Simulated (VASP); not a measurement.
# NaAu2 (Fd-3m) in VASP: further runs, part 2 of 2

VASP 6.6.1.

### Step 4. Single point, r2SCAN

This run uses another cell than the first one, of 20.16 Å³/atom.

Contents of POSCAR:

```
NaAu2
1.0
    0.0000000000      3.9253653951      3.9253653951
    3.9253653951      0.0000000000      3.9253653951
    3.9253653951      3.9253653951      0.0000000000
Na Au
2 4
Direct
    0.5000000000      0.5000000000      0.5000000000
    0.7500000000      0.7500000000      0.7500000000
    0.1250000000      0.1250000000      0.1250000000
    0.6250000000      0.1250000000      0.1250000000
    0.1250000000      0.1250000000      0.6250000000
    0.1250000000      0.6250000000      0.1250000000
```

Contents of INCAR.step1:

```
  PREC = Accurate
  ENCUT = 520
  ISMEAR = 0
  SIGMA = 0.1
  LREAL = F
  LASPH = T
  NELM = 100
  NBANDS = 38
  GGA = PE
  ALGO = Normal
  EDIFF = 1E-4
  LWAVE = T
  LCHARG = F
```

Contents of INCAR.step2:

```
  PREC = Accurate
  ENCUT = 520
  EDIFF = 1E-6
  ISMEAR = 0
  SIGMA = 0.1
  LREAL = F
  LASPH = T
  NELM = 100
  ALGO = Normal
  ISIF = 2
  LWAVE = F
  LCHARG = T
  METAGGA = R2SCAN
  LMIXTAU = T
  LELF = T
  LVHAR = T
  NBANDS = 38
  ISTART = 1
```

Contents of KPOINTS:

```
Automatic mesh
0
Gamma
  8 8 8
```

Potentials or basis: VASP PAW PBE potentials, release 64 (Na_pv, Au).

Command:

```
$ cat potpaw_PBE.64/Na_pv/POTCAR potpaw_PBE.64/Au/POTCAR > POTCAR
$ cp INCAR.step1 INCAR
$ mpirun -np 1 vasp_std > vasp.out
$ cp INCAR.step2 INCAR
$ mpirun -np 1 vasp_std > vasp.out
```

OUTCAR:

```text
PREC = Accurate
   ENCUT = 520
   EDIFF = 1E-6
   ISMEAR = 0
   LREAL = F
   LASPH = T
   NELM = 100
   ISIF = 2
   METAGGA = R2SCAN
   ISTART = 1

 ion  position               nearest neighbor table
   1  0.500  0.500  0.500-
   2  0.750  0.750  0.750-
   3  0.125  0.125  0.125-   4 2.78   5 2.78   6 2.78   5 2.78   6 2.78   4 2.78
   4  0.625  0.125  0.125-   3 2.78   5 2.78   6 2.78   3 2.78   5 2.78   6 2.78
   5  0.125  0.125  0.625-   3 2.78   3 2.78   4 2.78   6 2.78   6 2.78   4 2.78
   6  0.125  0.625  0.125-   3 2.78   5 2.78   3 2.78   4 2.78   5 2.78   4 2.78

  LATTYP: Found a face centered cubic cell.
 ALAT       =     7.8507307902

  Lattice vectors:

 A1 = (   0.0000000000,   3.9253653951,   3.9253653951)
 A2 = (   3.9253653951,   0.0000000000,   3.9253653951)
 A3 = (   3.9253653951,   3.9253653951,   0.0000000000)

Analysis of symmetry for initial positions (statically):
=====================================================================
 Subroutine PRICEL returns:
 Original cell was already a primitive cell.

 Routine SETGRP: Setting up the symmetry group for a
 face centered cubic supercell.

 Subroutine GETGRP returns: Found 48 space group operations
 (whereof 24 operations were pure point group operations)
 out of a pool of 48 trial point group operations.

The static configuration has the point symmetry T_d .
 The point group associated with its full space group is O_h .

Analysis of symmetry for dynamics (positions and initial velocities):
=====================================================================
 Subroutine PRICEL returns:
 Original cell was already a primitive cell.

 Routine SETGRP: Setting up the symmetry group for a
 face centered cubic supercell.

 Subroutine GETGRP returns: Found 48 space group operations
 (whereof 24 operations were pure point group operations)
 out of a pool of 48 trial point group operations.

The dynamic configuration has the point symmetry T_d .
 The point group associated with its full space group is O_h .

 Subroutine INISYM returns: Found 48 space group operations
 (whereof 24 operations are pure point group operations),
 and found     1 'primitive' translations

----------------------------------------------------------------------------------------

                                     Primitive cell

  volume of cell :     120.9679

  direct lattice vectors                    reciprocal lattice vectors
     0.000000000  3.925365395  3.925365395    -0.127376677  0.127376677  0.127376677
     3.925365395  0.000000000  3.925365395     0.127376677 -0.127376677  0.127376677
     3.925365395  3.925365395  0.000000000     0.127376677  0.127376677 -0.127376677

  length of vectors
     5.551304979  5.551304979  5.551304979     0.220622876  0.220622876  0.220622876

  position of ions in fractional coordinates (direct lattice)
     0.500000000  0.500000000  0.500000000
     0.750000000  0.750000000  0.750000000
     0.125000000  0.125000000  0.125000000
     0.625000000  0.125000000  0.125000000
     0.125000000  0.125000000  0.625000000
     0.125000000  0.625000000  0.125000000

  ion indices of the primitive-cell ions
   primitive index   ion index
                 1           1
                 2           2
                 3           3
                 4           4
                 5           5
                 6           6
[... 21 lines left out ...]

 Subroutine IBZKPT returns following result:
 ===========================================

 Found     29 irreducible k-points:

 Following reciprocal coordinates:
            Coordinates               Weight
  0.000000  0.000000  0.000000      1.000000
  0.125000  0.000000  0.000000      8.000000
  0.250000  0.000000  0.000000      8.000000
  0.375000  0.000000  0.000000      8.000000
  0.500000  0.000000  0.000000      4.000000
  0.125000  0.125000  0.000000      6.000000
[... 16 lines left out ...]
  0.500000  0.250000  0.125000     48.000000
 -0.375000  0.250000  0.125000     24.000000
 [... further k-points ...]
   k-points           NKPTS =     29   k-points in BZ     NKDIM =     29   number of bands    NBANDS=     38
   number of dos      NEDOS =    301   number of ions     NIONS =      6
   total plane-waves  NPLWV =  74088
   dimension x,y,z NGX =    42 NGY =   42 NGZ =   42
   dimension x,y,z NGXF=    84 NGYF=   84 NGZF=   84
   ions per type =               2   4
   NGX,Y,Z   is equivalent  to a cutoff of  12.58, 12.58, 12.58 a.u.
   NGXF,Y,Z  is equivalent  to a cutoff of  25.16, 25.16, 25.16 a.u.
 SYSTEM =  unknown system
   PREC   = accura    normal or accurate (medium, high low for compatibility)
   ISTART =      1    job   : 0-new  1-cont  2-samecut
   ICHARG =      0    charge: 1-file 2-atom 10-const
   ISPIN  =      1    spin polarized calculation?
   LNONCOLLINEAR =      F non collinear calculations
   LSORBIT =      F    spin-orbit coupling
   LASPH  =      T    aspherical Exc in radial PAW
   ENCUT  =  520.0 eV  38.22 Ry    6.18 a.u.  10.32 10.32 10.32*2*pi/ulx,y,z
   NELM   =    100;   NELMIN=  2; NELMDL=  0     # of ELM steps
   EDIFF  = 0.1E-05   stopping-criterion for ELM
   LREAL  =      F    real-space projection
[... 7 lines left out ...]
   TEBEG  =    0.0;   TEEND  =   0.0 temperature during run
   PSTRESS=    0.0 pullay stress
   NELECT =      58.0000    total number of electrons
   NUPDOWN=      -1.0000    fix difference up-down
   EMIN   =  10.00;   EMAX   =-10.00  energy-range for DOS
   EFERMI =   0.00;   METHOD = LEGACY
   ISMEAR =     0;   SIGMA  =   0.10  broadening in eV -4-tet -1-fermi 0-gaus
   EFERMI_NEDOS =   21; number of points for ismear=-14 and -15
   IALGO  =     38    algorithm
   IMIX   =      4    mixing-type and parameters
     AMIX     =   0.40;   BMIX     =  1.00
     AMIX_MAG =   1.60;   BMIX_MAG =  1.00
  volume/ion in A,a.u.               =      20.16       136.06
  Fermi-wavevector in a.u.,A,eV,Ry     =   1.281329  2.421361 22.338108  1.641805
  Thomas-Fermi vector in A             =   2.413705
   LORBIT       =      0    0 simple, 1 ext, 2 COOP (PROOUT), +10 PAW based schemes
   METAGGA = R2SCAN    functional components
   LHFCALC =     F    Hartree Fock is set to
   AEXX    =    0.0000 exact exchange contribution
   IVDW    =     0    specifies the selected vdW correction
   LEPSILON=     F    determine dielectric tensor
   LRPA    =     F    only Hartree local field effects (RPA)
 non-spin polarized calculation
 Gauss-broadening in eV      SIGMA  =   0.10
  energy-cutoff  :      520.00
  volume of cell :      120.97
 maximum number of plane-waves:      3287
 NGX is ok and might be reduce to    42
   NGX = 21   NGY = 21   NGZ = 21

 number of electron      58.0000002 magnetization

 Free energy of the ion-electron system (eV)
  ---------------------------------------------------
  ext. energy  EPLUGINS =         0.00000000
  ---------------------------------------------------
  free energy    TOTEN  =      -211.88215247 eV

  energy without entropy =     -211.87339084  energy(sigma->0) =     -211.87777165

 E-fermi :   5.4332     XC(G=0): -11.1539

 val. band max:        5.4155688491   @ k =   0.3750   0.1250   0.0000
 cond. band min:       5.4354892210   @ k =  -0.2500   0.3750   0.1250
 fundamental gap:      0.0199203719
 Fermi energy:         5.4331662043

 k-point     1 :       0.0000    0.0000    0.0000
  band No.  band energies     occupation
      1     -19.7280      2.00000
      2     -19.7276      2.00000
      3     -19.7276      2.00000
      4     -19.7042      2.00000
      5     -19.7038      2.00000
      6     -19.7038      2.00000
[... 973 lines left out ...]
     37      12.9851      0.00000
     38      14.2021      0.00000

 [... further k-points ...]

------------------------ aborting loop because EDIFF is reached ----------------------------------------

  FORCE on cell =-STRESS in cart. coord.  units (eV):
  Direction    XX          YY          ZZ          XY          YZ          ZX
  --------------------------------------------------------------------------------------
  -------------------------------------------------------------------------------------
  Total        0.0012602      0.0012602      0.0012602     -0.0000000      0.0000000      0.0000000
  in kB        0.0166914      0.0166914      0.0166914     -0.0000000      0.0000000      0.0000000
  external PRESSURE =       0.0166914 kB  Pullay stress =       0.0000000 kB

 VOLUME and BASIS-vectors are now :
 -----------------------------------------------------------------------------
  energy-cutoff  :      520.00
  volume of cell :      120.97
      direct lattice vectors                 reciprocal lattice vectors
     0.000000000  3.925365395  3.925365395    -0.127376677  0.127376677  0.127376677
     3.925365395  0.000000000  3.925365395     0.127376677 -0.127376677  0.127376677
     3.925365395  3.925365395  0.000000000     0.127376677  0.127376677 -0.127376677

 POSITION                                       TOTAL-FORCE (eV/Angst)
 -----------------------------------------------------------------------------------
      3.92537      3.92537      3.92537         0.000000      0.000000      0.000000
      5.88805      5.88805      5.88805        -0.000000     -0.000000     -0.000000
      0.98134      0.98134      0.98134         0.000000      0.000000      0.000000
      0.98134      2.94402      2.94402         0.000000      0.000000      0.000000
      2.94402      2.94402      0.98134         0.000000      0.000000      0.000000
      2.94402      0.98134      2.94402         0.000000      0.000000      0.000000
 -----------------------------------------------------------------------------------
    total drift:                                0.000000     -0.000000      0.000000

  FREE ENERGIE OF THE ION-ELECTRON SYSTEM (eV)
  ---------------------------------------------------
  free  energy   TOTEN  =      -211.8821524699 eV

  energy  without entropy=     -211.8733908370  energy(sigma->0) =     -211.87777165
```

It took 15 min on 1 thread of Oxide Virtual Turin-like, shared host; peak memory 0.3 GiB.

What came out:

```yaml
Free_energy: -211.8822 eV
Pressure: 0.0 GPa
Band_gap_on_the_k_mesh: zero (bands 29 and 30 overlap by 2.16 eV)
```

Levels at points of the mesh, in eV from the Fermi level:
| k point | band 26 | band 27 | band 28 | band 29 | band 30 | band 31 | band 32 | band 33 |
| --- | --- | --- | --- | --- | --- | --- | --- | --- |
| (0.00, 0.00, 0.00) | -1.51 | -1.51 | 0.27 | 1.17 | 1.17 | 1.17 | 3.37 | 3.37 |
| (0.50, 0.00, 0.00) | -3.09 | -3.09 | -1.51 | 0.69 | 2.01 | 2.01 | 2.24 | 2.24 |
| (0.50, 0.50, 0.00) | -3.22 | -3.13 | -3.13 | 0.64 | 0.64 | 1.01 | 1.01 | 7.63 |

Caveat: the PAW data sets were made with another functional, which shifts forces and pressure a little; spin-orbit coupling is left out, which moves the levels of the heavy elements.

### Step 5. Single point, r2SCAN (20.77 Å³/atom)

This run uses another cell than the first one, of 20.77 Å³/atom.

Edit POSCAR of step 4 so:

```diff
@@ -2,5 +2,5 @@
 1.0
-    0.0000000000      3.9253653951      3.9253653951
-    3.9253653951      0.0000000000      3.9253653951
-    3.9253653951      3.9253653951      0.0000000000
+    0.0000000000      3.9642329268      3.9642329268
+    3.9642329268      0.0000000000      3.9642329268
+    3.9642329268      3.9642329268      0.0000000000
 Na Au
```

Contents of INCAR.step1:

```
SYSTEM = NaAu2
  PREC = Accurate
  ENCUT = 520
  ISMEAR = 0
  SIGMA = 0.1
  LREAL = .FALSE.
  LASPH = .TRUE.
  NELM = 80
  NBANDS = 38
  GGA = PE
  ALGO = Normal
  EDIFF = 1E-4
  LWAVE = .TRUE.
  LCHARG = .FALSE.
```

Contents of INCAR.step2:

```
SYSTEM = NaAu2
  PREC = Accurate
  ENCUT = 520
  EDIFF = 1E-6
  ISMEAR = 0
  SIGMA = 0.1
  LREAL = .FALSE.
  LASPH = .TRUE.
  NELM = 80
  ALGO = Normal
  ISIF = 2
  LWAVE = .FALSE.
  LCHARG = .FALSE.
  METAGGA = R2SCAN
  LMIXTAU = .TRUE.
  NBANDS = 38
  ISTART = 1
```

Contents of KPOINTS:

```
Automatic mesh
0
G
  8 8 8
  0 0 0
```

Potentials or basis: VASP PAW PBE potentials, release 64 (Na_pv, Au).

Command:

```
$ cat potpaw_PBE.64/Na_pv/POTCAR potpaw_PBE.64/Au/POTCAR > POTCAR
$ cp INCAR.step1 INCAR
$ mpirun -np 1 vasp_std > vasp.out
$ cp INCAR.step2 INCAR
$ mpirun -np 1 vasp_std > vasp.out
```

OUTCAR:

```text
SYSTEM = NaAu2
   PREC = Accurate
   ENCUT = 520
   EDIFF = 1E-6
   ISMEAR = 0
   LREAL = .FALSE.
   LASPH = .TRUE.
   NELM = 80
   ISIF = 2
   METAGGA = R2SCAN
   ISTART = 1

 ion  position               nearest neighbor table
   1  0.500  0.500  0.500-
   2  0.750  0.750  0.750-
   3  0.125  0.125  0.125-   4 2.80   5 2.80   6 2.80   5 2.80   6 2.80   4 2.80
   4  0.625  0.125  0.125-   3 2.80   5 2.80   6 2.80   3 2.80   5 2.80   6 2.80
   5  0.125  0.125  0.625-   3 2.80   3 2.80   4 2.80   6 2.80   6 2.80   4 2.80
   6  0.125  0.625  0.125-   3 2.80   5 2.80   3 2.80   4 2.80   5 2.80   4 2.80

  LATTYP: Found a face centered cubic cell.
 ALAT       =     7.9284658536

  Lattice vectors:

 A1 = (   0.0000000000,   3.9642329268,   3.9642329268)
 A2 = (   3.9642329268,   0.0000000000,   3.9642329268)
 A3 = (   3.9642329268,   3.9642329268,   0.0000000000)

Analysis of symmetry for initial positions (statically):
=====================================================================
 Subroutine PRICEL returns:
 Original cell was already a primitive cell.

 Routine SETGRP: Setting up the symmetry group for a
 face centered cubic supercell.

 Subroutine GETGRP returns: Found 48 space group operations
 (whereof 24 operations were pure point group operations)
 out of a pool of 48 trial point group operations.

The static configuration has the point symmetry T_d .
 The point group associated with its full space group is O_h .

Analysis of symmetry for dynamics (positions and initial velocities):
=====================================================================
 Subroutine PRICEL returns:
 Original cell was already a primitive cell.

 Routine SETGRP: Setting up the symmetry group for a
 face centered cubic supercell.

 Subroutine GETGRP returns: Found 48 space group operations
 (whereof 24 operations were pure point group operations)
 out of a pool of 48 trial point group operations.

The dynamic configuration has the point symmetry T_d .
[... 131 lines left out ...]
  Thomas-Fermi vector in A             =   2.401844
   LORBIT       =      0    0 simple, 1 ext, 2 COOP (PROOUT), +10 PAW based schemes
   METAGGA = R2SCAN    functional components
   LHFCALC =     F    Hartree Fock is set to
   AEXX    =    0.0000 exact exchange contribution
   IVDW    =     0    specifies the selected vdW correction
   LEPSILON=     F    determine dielectric tensor
   LRPA    =     F    only Hartree local field effects (RPA)
 non-spin polarized calculation
 Gauss-broadening in eV      SIGMA  =   0.10
  energy-cutoff  :      520.00
  volume of cell :      124.60
 maximum number of plane-waves:      3383
 NGX is ok and might be reduce to    42
   NGX = 21   NGY = 21   NGZ = 21

 number of electron      57.9999981 magnetization

 Free energy of the ion-electron system (eV)
  ---------------------------------------------------
  ext. energy  EPLUGINS =         0.00000000
  ---------------------------------------------------
  free energy    TOTEN  =      -211.85560064 eV

  energy without entropy =     -211.84735110  energy(sigma->0) =     -211.85147587

 E-fermi :   5.1316     XC(G=0): -10.9832

 val. band max:        5.1259551782   @ k =   0.3750   0.1250   0.0000
 cond. band min:       5.2230639640   @ k =  -0.1250   0.1250   0.0000
 fundamental gap:      0.0971087858
 Fermi energy:         5.1315920124

 k-point     1 :       0.0000    0.0000    0.0000
  band No.  band energies     occupation
      1     -20.0466      2.00000
      2     -20.0462      2.00000
      3     -20.0462      2.00000
      4     -20.0251      2.00000
      5     -20.0247      2.00000
      6     -20.0247      2.00000
[... 973 lines left out ...]
     37      12.5578      0.00000
     38      13.7072      0.00000

 [... further k-points ...]

------------------------ aborting loop because EDIFF is reached ----------------------------------------

  FORCE on cell =-STRESS in cart. coord.  units (eV):
  Direction    XX          YY          ZZ          XY          YZ          ZX
  --------------------------------------------------------------------------------------
  -------------------------------------------------------------------------------------
  Total       -1.7737745     -1.7737745     -1.7737745      0.0000000      0.0000000      0.0000000
  in kB      -22.8087510    -22.8087510    -22.8087510      0.0000000      0.0000000      0.0000000
  external PRESSURE =     -22.8087510 kB  Pullay stress =       0.0000000 kB

 VOLUME and BASIS-vectors are now :
 -----------------------------------------------------------------------------
  energy-cutoff  :      520.00
  volume of cell :      124.60
      direct lattice vectors                 reciprocal lattice vectors
     0.000000000  3.964232927  3.964232927    -0.126127806  0.126127806  0.126127806
     3.964232927  0.000000000  3.964232927     0.126127806 -0.126127806  0.126127806
     3.964232927  3.964232927  0.000000000     0.126127806  0.126127806 -0.126127806

 POSITION                                       TOTAL-FORCE (eV/Angst)
 -----------------------------------------------------------------------------------
      3.96423      3.96423      3.96423         0.000000      0.000000      0.000000
      5.94635      5.94635      5.94635        -0.000000     -0.000000     -0.000000
      0.99106      0.99106      0.99106        -0.000000      0.000000      0.000000
      0.99106      2.97317      2.97317        -0.000000      0.000000      0.000000
      2.97317      2.97317      0.99106        -0.000000      0.000000      0.000000
      2.97317      0.99106      2.97317        -0.000000      0.000000     -0.000000
 -----------------------------------------------------------------------------------
    total drift:                                0.000000     -0.000000      0.000000

  FREE ENERGIE OF THE ION-ELECTRON SYSTEM (eV)
  ---------------------------------------------------
  free  energy   TOTEN  =      -211.8556006437 eV

  energy  without entropy=     -211.8473511044  energy(sigma->0) =     -211.85147587
```

OUTCAR.step1:

```text
SYSTEM = NaAu2
   PREC = Accurate
   ENCUT = 520
   ISMEAR = 0
   LREAL = .FALSE.
   LASPH = .TRUE.
[... 1223 lines left out ...]
      0.99106      2.97317      2.97317        -0.000000     -0.000000     -0.000000
      2.97317      2.97317      0.99106        -0.000000     -0.000000     -0.000000
      2.97317      0.99106      2.97317        -0.000000     -0.000000     -0.000000
 -----------------------------------------------------------------------------------
    total drift:                                0.000000     -0.000000      0.000000

  FREE ENERGIE OF THE ION-ELECTRON SYSTEM (eV)
  ---------------------------------------------------
  free  energy   TOTEN  =       -17.7545128561 eV

  energy  without entropy=      -17.7459448610  energy(sigma->0) =      -17.75022886
```

Wall time 14 min (1 thread of Oxide Virtual Turin-like, shared host); peak memory 0.3 GiB.

Results:

```yaml
Free_energy: -211.8556 eV
Pressure: -2.3 GPa
Band_gap_on_the_k_mesh: zero (bands 29 and 30 overlap by 2.19 eV)
```

Caveat: the PAW data sets were made with another functional, which shifts forces and pressure a little; spin-orbit coupling is left out, which moves the levels of the heavy elements.

### Step 6. Overview

```csv
cell,gap on the mesh (eV),pressure (GPa)
"a = 5.438 Å, angles 60.0°, 6 atoms",none,6.1
"a = 5.495 Å, angles 60.0°, 6 atoms",none,2.8
"a = 5.551 Å, angles 60.0°, 6 atoms",none,0.0
"a = 5.606 Å, angles 60.0°, 6 atoms",none,-2.3
```

Alike in all rows: task single point; level r2SCAN; potentials or basis VASP PAW PBE potentials, release 64 (Na_pv, Au); no spin polarisation; k mesh 8 × 8 × 8; cutoff (eV) 520; smearing gaussian 0.1 eV.

Caveats: the PAW data sets were made with another functional, which shifts forces and pressure a little; spin-orbit coupling is left out, which moves the levels of the heavy elements; the cell stands under pressure (at least some runs).

Absolute energies hang on the potentials; compare differences alone.

The gap in the log of VASP goes by the Fermi energy; the results here count the filled bands.